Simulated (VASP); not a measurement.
Write the native input for VASP 6.6.1 that does the following.

| Quantity | Value |
| --- | --- |
| Task | md scan |
| Functional | LDA |
| Potentials or basis | VASP PAW LDA potentials, release 64 (Li, H) |
| Cutoff | 330 eV |
| k mesh | 6 × 6 × 6 |
| Occupations | gaussian, width 0.03 eV |
| Spin | no spin polarisation |
| Mode name | optical mode at Gamma along [111] |
| Step ang | 0.02 |
| Start ang | -0.08 |
| Mode mass amu | 0.88016 |
| Ladder | scan |
| Ladder role | base |
| Further INCAR settings | ALGO = Normal; EDIFF = 1e-07; ISYM = 0; IBRION = 0; POTIM = 1; NSW = 9 |

The structure of LiH lies in POSCAR:

```
LiH
1.0
    0.0000000000      2.0367500000      2.0367500000
    2.0367500000      0.0000000000      2.0367500000
    2.0367500000      2.0367500000      0.0000000000
Li H
1 1
Direct
   -0.0014380180     -0.0014380180     -0.0014380180
    0.5099006396      0.5099006396      0.5099006396

    0.0014644415   0.0014644415   0.0014644415
   -0.0100825638  -0.0100825638  -0.0100825638
```

The input as run:

INCAR

```
SYSTEM = LiH
GGA = CA
PREC = Accurate
ENCUT = 330
EDIFF = 1E-7
ALGO = Normal
LREAL = .FALSE.
LASPH = .TRUE.
ISMEAR = 0
SIGMA = 0.03
ISYM = 0
LWAVE = .FALSE.
LCHARG = .FALSE.
IBRION = 0
SMASS = -2
POTIM = 1
NSW = 9
NELMIN = 4
KPAR = 2
```

KPOINTS

```
Automatic mesh
0
Gamma
  6 6 6
  0 0 0
```

Potentials or basis: VASP PAW LDA potentials, release 64 (Li, H).

Command:

```sh
$ cat potpaw_LDA.64/Li/POTCAR potpaw_LDA.64/H/POTCAR > POTCAR
$ mpirun -np 2 vasp_std > vasp.out
```

Wall time 7.3 s on 2 MPI ranks on Intel(R) Xeon(R) Platinum 8259CL CPU @ 2.50GHz (Skylake/Cascade Lake), on a shared host, peak memory 0.12 GiB a rank.
